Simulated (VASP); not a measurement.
# Pb2ClO2 (I4/mmm) in VASP: further runs

The runs below take Pb2ClO2 through single point, with PBEsol.

Program: VASP 6.6.1. These are calculated values, not measurements. Logs are shortened: lines on timing, memory, paths and dates and some standing lists are left out, and cuts for length are marked.

## Step 1: The cell of the first run

The structure is tetragonal, space group I4/mmm (No. 139). The conventional cell has a = 3.897 Å, b = 3.897 Å, c = 11.822 Å, α = 90.00°, β = 90.00°, γ = 90.00°. Within 3.0 Å of Pb (site symmetry 4mm) lie 4 O at 2.29 Å. Within 4.3 Å of Cl (site symmetry 4/mmm) lie 10 Pb at 3.26 to 4.17 Å and 8 O at 3.54 Å and 4 Cl at 3.90 Å. O (site symmetry -4m2) has 4 Pb at 2.29 Å and 4 O at 2.76 Å within 3.0 Å.

## Step 2: Single point, PBEsol (17.95 Å³/atom)

INCAR reads:

```
SYSTEM = Pb2ClO2
PREC     = Accurate       ! precision mode
ENCUT    = 520            ! plane-wave cutoff, eV
EDIFF    = 1E-7           ! SCF threshold, eV
ISMEAR   = 0              ! smearing method
SIGMA    = 0.1            ! smearing width, eV
LREAL    = .False.        ! projectors in reciprocal space
LASPH    = .True.         ! aspherical terms in the spheres
NELM     = 80             ! most SCF steps
ALGO     = Normal         ! electronic algorithm
ISIF     = 2              ! what is computed and relaxed
LWAVE    = .False.        ! write WAVECAR
LCHARG   = .True.         ! write CHGCAR
GGA      = PS             ! functional
LELF     = .True.         ! ELF
LVHAR    = .True.       
NBANDS   = 32             ! bands
```

KPOINTS reads:

```
Automatic mesh
0
Gamma
  12 12 12
  0 0 0
```

POSCAR reads:

```
Pb2ClO2
1.0
   -1.9484808487      1.9484808487      5.9110457665
    1.9484808487     -1.9484808487      5.9110457665
    1.9484808487      1.9484808487     -5.9110457665
Pb Cl O
2 1 2
Direct
    0.1476023788      0.1476023788      0.0000000000
    0.8523976212      0.8523976212      0.0000000000
    0.5000000000      0.5000000000      0.0000000000
    0.7500000000      0.2500000000      0.5000000000
    0.2500000000      0.7500000000      0.5000000000
```

Potentials or basis: VASP PAW PBE potentials, release 64 (Pb_d, Cl, O).

Started as:

```console
$ cat potpaw_PBE.64/Pb_d/POTCAR potpaw_PBE.64/Cl/POTCAR potpaw_PBE.64/O/POTCAR > POTCAR
$ mpirun -np 1 vasp_std > vasp.out
```

OUTCAR:

```text
SYSTEM = Pb2ClO2
   PREC = Accurate
   ENCUT = 520
   EDIFF = 1E-7
   ISMEAR = 0
   LREAL = .False.
   LASPH = .True.
   NELM = 80
   ISIF = 2
   GGA = PS

 ion  position               nearest neighbor table
   1  0.148  0.148  0.000-   4 2.29   5 2.29   4 2.29   5 2.29   3 3.26   3 3.26   3 3.26   3 3.26
                             2 3.49   2 3.67   2 3.67   2 3.67   2 3.67
   2  0.852  0.852  0.000-   4 2.29   5 2.29   4 2.29   5 2.29   3 3.26   3 3.26   3 3.26   3 3.26
                             1 3.49   1 3.67   1 3.67   1 3.67   1 3.67
   3  0.500  0.500  0.000-   1 3.26   1 3.26   1 3.26   2 3.26   1 3.26   2 3.26   2 3.26   2 3.26

   4  0.750  0.250  0.500-   2 2.29   1 2.29   2 2.29   1 2.29
   5  0.250  0.750  0.500-   2 2.29   1 2.29   2 2.29   1 2.29

  LATTYP: Found a body centered tetragonal cell.
 ALAT       =     3.8969616974
 C/A-ratio  =     3.0336689070

  Lattice vectors:

 A1 = (  -1.9484808487,   1.9484808487,   5.9110457665)
 A2 = (   1.9484808487,  -1.9484808487,   5.9110457665)
 A3 = (   1.9484808487,   1.9484808487,  -5.9110457665)

Analysis of symmetry for initial positions (statically):
=====================================================================
 Subroutine PRICEL returns:
 Original cell was already a primitive cell.

 Routine SETGRP: Setting up the symmetry group for a
 body centered tetragonal supercell.

 Subroutine GETGRP returns: Found 16 space group operations
 (whereof 16 operations were pure point group operations)
 out of a pool of 16 trial point group operations.

The static configuration has the point symmetry D_4h.

Analysis of symmetry for dynamics (positions and initial velocities):
=====================================================================
 Subroutine PRICEL returns:
 Original cell was already a primitive cell.

 Routine SETGRP: Setting up the symmetry group for a
 body centered tetragonal supercell.

 Subroutine GETGRP returns: Found 16 space group operations
 (whereof 16 operations were pure point group operations)
 out of a pool of 16 trial point group operations.

The dynamic configuration has the point symmetry D_4h.

 Subroutine INISYM returns: Found 16 space group operations
 (whereof 16 operations are pure point group operations),
 and found     1 'primitive' translations

----------------------------------------------------------------------------------------

                                     Primitive cell

  volume of cell :      89.7670

  direct lattice vectors                    reciprocal lattice vectors
    -1.948480849  1.948480849  5.911045767     0.000000000  0.256610169  0.084587401
     1.948480849 -1.948480849  5.911045767     0.256610169  0.000000000  0.084587401
     1.948480849  1.948480849 -5.911045767     0.256610169  0.256610169  0.000000000

  length of vectors
     6.521780224  6.521780224  6.521780224     0.270192167  0.270192167  0.362901581

  position of ions in fractional coordinates (direct lattice)
     0.147602379  0.147602379  0.000000000
     0.852397621  0.852397621  0.000000000
     0.500000000  0.500000000  0.000000000
     0.750000000  0.250000000  0.500000000
     0.250000000  0.750000000  0.500000000

  ion indices of the primitive-cell ions
   primitive index   ion index
                 1           1
                 2           2
                 3           3
                 4           4
                 5           5

----------------------------------------------------------------------------------------

 KPOINTS: Automatic mesh

Automatic generation of k-mesh.
 Grid dimensions read from file:
 generate k-points for:   12   12   12

 Generating k-lattice:

  Cartesian coordinates                     Fractional coordinates (reciprocal lattice)
     0.000000000  0.021384181  0.007048950     0.083333333  0.000000000 -0.000000000
     0.021384181  0.000000000  0.007048950     0.000000000  0.083333333 -0.000000000
     0.021384181  0.021384181  0.000000000     0.000000000  0.000000000  0.083333333

  Length of vectors
     0.022516014  0.022516014  0.030241798

  Shift w.r.t. Gamma in fractional coordinates (k-lattice)
     0.000000000  0.000000000  0.000000000

 Subroutine IBZKPT returns following result:
 ===========================================

 Found    163 irreducible k-points:

 Following reciprocal coordinates:
            Coordinates               Weight
  0.000000  0.000000  0.000000      1.000000
  0.083333 -0.000000  0.000000      8.000000
  0.166667  0.000000  0.000000      8.000000
  0.250000  0.000000  0.000000      8.000000
  0.333333  0.000000  0.000000      8.000000
  0.416667 -0.000000  0.000000      8.000000
[... 16 lines left out ...]
  0.500000  0.166667  0.000000     16.000000
 -0.416667  0.166667  0.000000     16.000000
 [... further k-points ...]
   k-points           NKPTS =    163   k-points in BZ     NKDIM =    163   number of bands    NBANDS=     32
   number of dos      NEDOS =    301   number of ions     NIONS =      5
   total plane-waves  NPLWV = 125000
   dimension x,y,z NGX =    50 NGY =   50 NGZ =   50
   dimension x,y,z NGXF=   100 NGYF=  100 NGZF=  100
   ions per type =               2   1   2
   NGX,Y,Z   is equivalent  to a cutoff of  12.75, 12.75, 12.75 a.u.
   NGXF,Y,Z  is equivalent  to a cutoff of  25.49, 25.49, 25.49 a.u.
 SYSTEM =  Pb2ClO2
   PREC   = accura    normal or accurate (medium, high low for compatibility)
   ISTART =      0    job   : 0-new  1-cont  2-samecut
   ICHARG =      2    charge: 1-file 2-atom 10-const
   ISPIN  =      1    spin polarized calculation?
   LNONCOLLINEAR =      F non collinear calculations
   LSORBIT =      F    spin-orbit coupling
   LASPH  =      T    aspherical Exc in radial PAW
   ENCUT  =  520.0 eV  38.22 Ry    6.18 a.u.  12.13 12.13 12.13*2*pi/ulx,y,z
   NELM   =     80;   NELMIN=  2; NELMDL= -5     # of ELM steps
   EDIFF  = 0.1E-06   stopping-criterion for ELM
   LREAL  =      F    real-space projection
   EDIFFG = 0.1E-05   stopping-criterion for IOM
   NSW    =      0    number of steps for IOM
   IBRION =     -1    ionic relax: 0-MD 1-quasi-New 2-CG
   NFREE  =      0    steps in history (QN), initial steepest desc. (CG)
   ISIF   =      2    stress and relaxation
   ISYM   =      2    0-nonsym 1-usesym 2-fastsym
   POTIM  = 0.5000    time-step for ionic-motion
   TEBEG  =    0.0;   TEEND  =   0.0 temperature during run
   PSTRESS=    0.0 pullay stress
   NELECT =      47.0000    total number of electrons
   NUPDOWN=      -1.0000    fix difference up-down
   EMIN   =  10.00;   EMAX   =-10.00  energy-range for DOS
   EFERMI =   0.00;   METHOD = LEGACY
   ISMEAR =     0;   SIGMA  =   0.10  broadening in eV -4-tet -1-fermi 0-gaus
   EFERMI_NEDOS =   21; number of points for ismear=-14 and -15
   IALGO  =     38    algorithm
   IMIX   =      4    mixing-type and parameters
     AMIX     =   0.40;   BMIX     =  1.00
     AMIX_MAG =   1.60;   BMIX_MAG =  1.00
  volume/ion in A,a.u.               =      17.95       121.16
  Fermi-wavevector in a.u.,A,eV,Ry     =   1.319477  2.493451 23.688019  1.741020
  Thomas-Fermi vector in A             =   2.449373
   LORBIT       =      0    0 simple, 1 ext, 2 COOP (PROOUT), +10 PAW based schemes
   GGA     = PS    functional components
   LHFCALC =     F    Hartree Fock is set to
   AEXX    =    0.0000 exact exchange contribution
   IVDW    =     0    specifies the selected vdW correction
   LEPSILON=     F    determine dielectric tensor
   LRPA    =     F    only Hartree local field effects (RPA)
 non-spin polarized calculation
 Gauss-broadening in eV      SIGMA  =   0.10
  energy-cutoff  :      520.00
  volume of cell :       89.77
 maximum number of plane-waves:      2438
 NGX is ok and might be reduce to    50
   NGX = 25   NGY = 25   NGZ = 25

 number of electron      47.0000004 magnetization

 Free energy of the ion-electron system (eV)
  ---------------------------------------------------
  ext. energy  EPLUGINS =         0.00000000
  ---------------------------------------------------
  free energy    TOTEN  =       -25.51729433 eV

  energy without entropy =      -25.50640126  energy(sigma->0) =      -25.51184780

 E-fermi :   5.0598     XC(G=0): -10.6553

 val. band max:        5.0494029078   @ k =  -0.2500   0.3333   0.0833
 cond. band min:       5.0619865352   @ k =  -0.3333   0.5000   0.2500
 fundamental gap:      0.0125836274
 Fermi energy:         5.0598100876

 k-point     1 :       0.0000    0.0000    0.0000
  band No.  band energies     occupation
      1     -13.2551      2.00000
      2     -12.4972      2.00000
      3     -10.4136      2.00000
      4     -10.4136      2.00000
      5     -10.4126      2.00000
      6     -10.3198      2.00000
[... 24 lines left out ...]
     31      12.8560      0.00000
     32      15.2422      0.00000

 k-point     2 :       0.0833   -0.0000    0.0000
  band No.  band energies     occupation
      1     -13.2364      2.00000
      2     -12.5064      2.00000
      3     -10.4131      2.00000
      4     -10.4114      2.00000
      5     -10.4068      2.00000
      6     -10.3308      2.00000
[... 24 lines left out ...]
     31      12.9025      0.00000
     32      15.5476      0.00000

 k-point     3 :       0.1667    0.0000    0.0000
  band No.  band energies     occupation
      1     -13.1838      2.00000
      2     -12.5345      2.00000
      3     -10.4116      2.00000
      4     -10.4060      2.00000
      5     -10.3889      2.00000
      6     -10.3382      2.00000
[... 24 lines left out ...]
     31      13.1455      0.00000
     32      15.9715      0.00000

 k-point     4 :       0.2500    0.0000    0.0000
  band No.  band energies     occupation
      1     -13.1057      2.00000
      2     -12.5816      2.00000
      3     -10.4089      2.00000
      4     -10.3997      2.00000
      5     -10.3722      2.00000
      6     -10.3264      2.00000
[... 654 lines left out ...]
     31      14.4556      0.00000
     32      16.0228      0.00000

 k-point    23 :       0.5000    0.1667    0.0000
  band No.  band energies     occupation
      1     -12.8068      2.00000
      2     -12.8046      2.00000
      3     -10.3787      2.00000
      4     -10.3742      2.00000
      5     -10.3577      2.00000
      6     -10.3318      2.00000
[... 24 lines left out ...]
     31      14.4176      0.00000
     32      15.9249      0.00000

 k-point    24 :      -0.4167    0.1667    0.0000
  band No.  band energies     occupation
      1     -12.8900      2.00000
      2     -12.7272      2.00000
      3     -10.3739      2.00000
      4     -10.3662      2.00000
      5     -10.3606      2.00000
      6     -10.3373      2.00000
[... 24 lines left out ...]
     31      14.3666      0.00000
     32      15.8721      0.00000

 [... further k-points ...]
[... 5 lines left out ...]
  --------------------------------------------------------------------------------------
  -------------------------------------------------------------------------------------
  Total        1.7791864      1.7791864      1.6921387      0.0000000      0.0000000      0.0000000
  in kB       31.7552430     31.7552430     30.2015993      0.0000000      0.0000000      0.0000000
  external PRESSURE =      31.2373618 kB  Pullay stress =       0.0000000 kB

 VOLUME and BASIS-vectors are now :
 -----------------------------------------------------------------------------
  energy-cutoff  :      520.00
  volume of cell :       89.77
      direct lattice vectors                 reciprocal lattice vectors
    -1.948480849  1.948480849  5.911045767     0.000000000  0.256610169  0.084587401
     1.948480849 -1.948480849  5.911045767     0.256610169  0.000000000  0.084587401
     1.948480849  1.948480849 -5.911045767     0.256610169  0.256610169  0.000000000

 POSITION                                       TOTAL-FORCE (eV/Angst)
 -----------------------------------------------------------------------------------
      0.00000      0.00000      1.74497        -0.000000     -0.000000     -0.040020
      0.00000      0.00000     10.07712         0.000000      0.000000      0.040020
      0.00000      0.00000      5.91105         0.000000      0.000000      0.000000
      0.00000      1.94848      2.95552         0.000000      0.000000     -0.000000
      1.94848      0.00000      2.95552         0.000000      0.000000     -0.000000
 -----------------------------------------------------------------------------------
    total drift:                                0.000000      0.000000     -0.000000

  FREE ENERGIE OF THE ION-ELECTRON SYSTEM (eV)
  ---------------------------------------------------
  free  energy   TOTEN  =       -25.5172943297 eV

  energy  without entropy=      -25.5064012640  energy(sigma->0) =      -25.51184780
```

Wall time 12 min (1 thread of AMD EPYC 9R45 (Zen 5), shared host); peak memory 0.6 GiB.

Results:

```yaml
Free_energy: -25.5173 eV
Pressure: 3.1 GPa
Largest_force: 0.040 eV/Å
Band_gap_on_the_k_mesh: zero (an odd number of electrons rules out a gap without spin polarisation)
```

Forces in eV/Å, atoms in the order of the input:
```
Pb   0.000  0.000 -0.040
Pb   0.000  0.000  0.040
Cl   0.000  0.000  0.000
O    0.000  0.000  0.000
O    0.000  0.000  0.000
```

Levels at points of the mesh, in eV from the Fermi level:
```
           k point  band 21  band 22  band 23  band 24  band 25  band 26
(0.00, 0.00, 0.00)    -1.58    -1.31    -1.31     0.54     2.61     6.13
(0.50, 0.00, 0.00)    -1.78    -1.56    -0.23     0.19     4.07     5.73
(0.50, 0.50, 0.00)    -2.07    -0.73    -0.73    -0.48     3.54     5.17
(0.50, 0.50, 0.50)    -1.34    -1.34    -1.00    -0.67     3.34     5.78
```

Caveat: the cell stands under pressure; the PAW data sets were made with another functional, which shifts forces and pressure a little; spin-orbit coupling is left out, which moves the levels of the heavy elements; an odd number of electrons without spin polarisation forces a metal; a magnetic or distorted state may lie lower.

[end of part 1 of 3]
